## Ruthenium buffer layer: bulk calculation against thin film

Can the lattice constants of a metal film 5 nm thick be predicted by relaxing the ideal bulk crystal? The test case is the hexagonal ruthenium buffer in "Anomalous and topological Hall effects in epitaxial thin films of the noncollinear antiferromagnet Mn₃Sn" (2019, arXiv:1910.04206), grown on SrTiO₃ (111) beneath Mn₃Sn.

### What was measured

Both values come from x-ray diffraction.

```
quantity, as the paper describes it  measured  unit  conditions  method             source
c: out-of-plane hexagonal c          4.312     Å     –           x-ray diffraction  this paper
a: in-plane hexagonal a              2.695     Å     –           x-ray diffraction  this paper
```

The constant c was fitted from the (0002) and (0004) peaks. The constant a was calculated from the (10-11) peak, whose spacing depends on c as well. For bulk Ru the paper cites a = 2.706 Å and c = 4.282 Å, which agree with the usual handbook values as I recall them (2.71 and 4.28 Å). The film is thus 0.7 % longer along c and 0.4 % shorter along a. No errors and no measurement temperature are given. The authors judge the values close to bulk and see no systematic epitaxial strain.

### Plan

Lattice constants are ground-state properties, so semilocal density functionals suffice. LDA should come out short, PBE slightly long and RPBE longer still. PBEsol and AM05 were built to improve the lattices of solids, the D3 correction adds attraction to PBE, and r2SCAN is a more elaborate functional, expected to cost several times more. A PBE run with a coarse mesh, a 300 eV cutoff and a smaller dataset shows what economy does.

All runs used VASP 6.6.1 on one MPI rank. The r2SCAN relaxations took about 28 CPU minutes on an AMD processor; the other fine-mesh chains took two to four and a half minutes on various Intel ones.

### Inputs and outputs

The first relaxation with PBE+D3(BJ) shows the set-up. `ISIF = 3` frees cell and atoms, `IVDW = 12` switches on the dispersion correction, and the result is read from the last "direct lattice vectors".

Input:

```
=== INCAR ===
ALGO     = Normal         # electronic algorithm
EDIFF    = 1E-6           # SCF threshold, eV
EDIFFG   = -0.01          # ionic threshold
ENCUT    = 600            # plane-wave cutoff, eV
GGA      = PE             # functional
IBRION   = 2              # ionic algorithm
ISIF     = 3              # what is computed and relaxed
ISMEAR   = 1              # smearing method
IVDW     = 12             # dispersion correction
LASPH    = True           # aspherical terms in the spheres
LCHARG   = False          # write CHGCAR
LREAL    = False          # projectors in reciprocal space
LWAVE    = False          # write WAVECAR
NELM     = 80             # most SCF steps
NSW      = 90             # ionic steps
PREC     = Accurate       # precision mode
SIGMA    = 0.1            # smearing width, eV
=== KPOINTS ===
k-points
0
Gamma
  15 15 9
=== POSCAR ===
Ru
1.0
    2.7058000000      0.0000000000      0.0000000000
   -1.3529000000      2.3432915376      0.0000000000
    0.0000000000      0.0000000000      4.2819000000
Ru
2
Direct
    0.3333333333      0.6666666667      0.2500000000
    0.6666666667      0.3333333333      0.7500000000
=== PAW datasets ===
Ru_pv (PBE set)
```

Run as:

```
mpirun -np 1 vasp_std > vasp.out
```

What it prints ([...] marks what is left out):

```
--- OSZICAR ---
   1 F= -.19716019E+02 E0= -.19715549E+02  d E =-.197160E+02
   2 F= -.19690537E+02 E0= -.19690065E+02  d E =0.254821E-01
   3 F= -.19718997E+02 E0= -.19718525E+02  d E =-.297788E-02
   4 F= -.19718996E+02 E0= -.19718524E+02  d E =-.297683E-02
   5 F= -.19719005E+02 E0= -.19718559E+02  d E =-.840094E-05
--- OUTCAR ---
The static configuration has the point symmetry D_3d.
 Subroutine INISYM returns: Found 24 space group operations
 Found    135 irreducible k-points:
[...]
  in kB       0.88800     0.88800    -0.63910     0.00000     0.00000     0.00000
  external pressure =        0.38 kB  Pullay stress =        0.00 kB
[...]
 VOLUME and BASIS-vectors are now :
  energy-cutoff  :      600.00
  volume of cell :       26.87
      direct lattice vectors                 reciprocal lattice vectors
     2.695278302  0.000000000  0.000000000     0.371019200  0.214208035 -0.000000000
    -1.347639151  2.334179480  0.000000000    -0.000000000  0.428416070 -0.000000000
     0.000000000  0.000000000  4.270563939    -0.000000000 -0.000000000  0.234161112
[...]
 POSITION                                       TOTAL-FORCE (eV/Angst)
     -0.00000      1.55612      1.06764        -0.000000      0.000000      0.000000
      1.34764      0.77806      3.20292         0.000000     -0.000000     -0.000000
[...]
  FREE ENERGIE OF THE ION-ELECTRON SYSTEM (eV)
  free  energy   TOTEN  =       -19.7190045984 eV
  energy  without entropy=      -19.7176672933  energy(sigma->0) =      -19.71855883
[...]
 reached required accuracy - stopping structural energy minimisation
[...]
```

Time: 63 s of wall time (63 s of CPU time) on 1 MPI rank of Intel Xeon 6975P-C (Granite Rapids), shared host; peak memory 0.22 GiB.

The "in kB" line still shows a small stress, positive in the plane and negative along c. A second relaxation from this cell gave the tabled values, 0.001 Å away or less.

The economy run below is such a second pass. It stops after one ionic step because the cell was already relaxed at these settings.

Input file:

```
=== INCAR ===
SYSTEM = Ru
ALGO = Normal ; EDIFF = 1E-7
EDIFFG = -0.005 ; ENCUT = 300
GGA = PE ; IBRION = 2
ISIF = 3 ; ISMEAR = 1
LASPH = .TRUE. ; LCHARG = .FALSE.
LREAL = .FALSE. ; LWAVE = .FALSE.
NELM = 80 ; NSW = 90
PREC = Accurate ; SIGMA = 0.1
=== KPOINTS ===
k-points
0
G
  8 8 5
  0 0 0
=== POSCAR ===
Ru
1.0
    2.7114543643     -0.0000000000     -0.0000000000
   -1.3557271821      2.3481883607      0.0000000000
    0.0000000000     -0.0000000000      4.2756781195
  Ru
     2
Direct
     0.3333333332999970    0.6666666667000030    0.2500000000000000
     0.6666666667000030    0.3333333332999970    0.7500000000000000
=== PAW datasets ===
Ru (PBE set)
```

Run as:

```
mpirun -np 1 vasp_std > vasp.out
```

Output ([...] marks what is left out):

```
--- OSZICAR ---
N       E                     dE             d eps       ncg     rms          rms(c)
[...]
DAV:  13    -0.185505429104E+02    0.30750E-06   -0.29491E-08   372   0.175E-03    0.107E-04
DAV:  14    -0.185505428891E+02    0.21283E-07   -0.15533E-09   368   0.366E-04
   1 F= -.18550543E+02 E0= -.18550273E+02  d E =-.185505E+02
--- OUTCAR ---
The static configuration has the point symmetry D_3d.
 Subroutine INISYM returns: Found 24 space group operations
 Found     30 irreducible k-points:
   k-points           NKPTS =     30   k-points in BZ     NKDIM =     30   number of bands    NBANDS=     12
[...]
  in kB        0.2423389      0.2423389      0.2626544      0.0000000      0.0000000     -0.0000000
  external PRESSURE =       0.2491107 kB  Pullay stress =       0.0000000 kB
[...]
 VOLUME and BASIS-vectors are now :
  energy-cutoff  :      300.00
  volume of cell :       27.22
      direct lattice vectors                 reciprocal lattice vectors
     2.711454364  0.000000000  0.000000000     0.368805765  0.212930107  0.000000000
    -1.355727182  2.348188361  0.000000000     0.000000000  0.425860215  0.000000000
     0.000000000  0.000000000  4.275678120     0.000000000  0.000000000  0.233881029
[...]
 POSITION                                       TOTAL-FORCE (eV/Angst)
     -0.00000      1.56546      1.06892         0.000000     -0.000000      0.000000
      1.35573      0.78273      3.20676        -0.000000      0.000000      0.000000
[...]
  FREE ENERGIE OF THE ION-ELECTRON SYSTEM (eV)
  free  energy   TOTEN  =       -18.5505428891 eV
  energy  without entropy=      -18.5497321205  energy(sigma->0) =      -18.55027263
[...]
 reached required accuracy - stopping structural energy minimisation
[...]
```

It took 4.8 s of wall time (3 s of CPU time) on 1 MPI rank of Intel Xeon Platinum 8488C (Sapphire Rapids), shared host; peak memory 0.12 GiB.

### Comparison

```
quantity                            level                                                                           computed  measured  computed − measured
lattice constant c (thin film) (Å)  PBE, coarse k mesh, 300 eV, fewer-electron or softer datasets where they exist  4.276     4.312     −0.036 (−0.8 %)
                                    LDA                                                                             4.235               −0.077 (−1.8 %)
                                    PBE                                                                             4.301               −0.011 (−0.3 %)
                                    PBE+D3(BJ)                                                                      4.270               −0.042 (−1.0 %)
                                    PBEsol                                                                          4.255               −0.057 (−1.3 %)
                                    r2SCAN                                                                          4.277               −0.035 (−0.8 %)
                                    RPBE                                                                            4.320               +0.008 (+0.2 %)
                                    AM05                                                                            4.247               −0.065 (−1.5 %)
lattice constant a (thin film) (Å)  PBE, coarse k mesh, 300 eV, fewer-electron or softer datasets where they exist  2.711     2.695     +0.016 (+0.6 %)
                                    LDA                                                                             2.675               −0.020 (−0.8 %)
                                    PBE                                                                             2.718               +0.023 (+0.9 %)
                                    PBE+D3(BJ)                                                                      2.696               +0.001 (0.0 %)
                                    PBEsol                                                                          2.688               −0.007 (−0.3 %)
                                    r2SCAN                                                                          2.705               +0.010 (+0.4 %)
                                    RPBE                                                                            2.731               +0.036 (+1.3 %)
                                    AM05                                                                            2.682               −0.013 (−0.5 %)
```

Several single values hit. PBE+D3(BJ) matches a to 0.001 Å, but its c is 1.0 % short; RPBE comes within 0.2 % for c, but its a is 1.3 % long. No level reproduces the film's shape. The measured c/a is 1.600, whereas the seven fine-mesh levels give 1.581 to 1.584 and the economy run 1.577. The ratio of the cited bulk values falls within the range of the fine-mesh levels.

Against those bulk values the errors of the seven fine-mesh levels become regular, nearly the same percentage on both axes. The runs have static nuclei; zero-point and thermal motion would lengthen the axes by perhaps 0.1 to 0.3 %, a rough figure for a stiff metal. With that allowance r2SCAN and PBE+D3(BJ) both fit bulk Ru and cannot be ranked. PBEsol, AM05 and LDA stay short, while PBE and RPBE, already long, get worse. The economy run also lands near bulk, but only because its settings shorten both PBE axes, c the more, by 0.025 Å.

### Why the film differs

The functional is therefore not the main cause of the mismatch in shape. Nor is coherent strain: by the paper's mismatch table Ru is smaller than both its neighbours, which would stretch a, yet a is short. Cooling from the growth temperature of 400 °C could compress the film in the plane by roughly 0.1 to 0.2 %, at most half the shortfall in a. Even a full 0.4 % compression should lengthen c by only some 0.2 %, judging from the rough elastic constants of Ru. Defects and impurities, which the authors invoke for the low-temperature resistivity of a separate 5 nm Ru film, could also shift the lattice; by how much is not known here.

The reading of the peaks deserves more suspicion. A layer 5 nm thick gives a (0002) peak one to two degrees wide, while the departure from bulk amounts to about 0.3°. The Mn₃Sn peak lies close by on the low-angle side, as does the (111) peak of the SrTiO₃ substrate. Overlap of the two film peaks would pull their apparent spacings together, and the substrate peak could raise that of Ru further. The signs fit: Ru's c is above bulk, and that of Mn₃Sn, 4.524 Å, is below its cited 4.531 Å. The second sign is weak support, since the strong peak of the much thicker Mn₃Sn layer should hardly be moved by that of Ru, and the substrate peak could shift it too. The size of the pull on the Ru peak is conjecture, and the (0004) peaks, further apart, should suffer less. An overestimated c would also lower the a derived from (10-11), by about 0.2 % here, or half the observed shortfall. A scan of a 5 nm Ru (0001) film without Mn₃Sn, on a substrate with no peak nearby, would test this.

The largest doubt is thus whether 4.312 Å is the true c of the ruthenium layer at all, since paired with 2.695 Å it gives an axial ratio that all eight calculations miss by about 1 % or more.
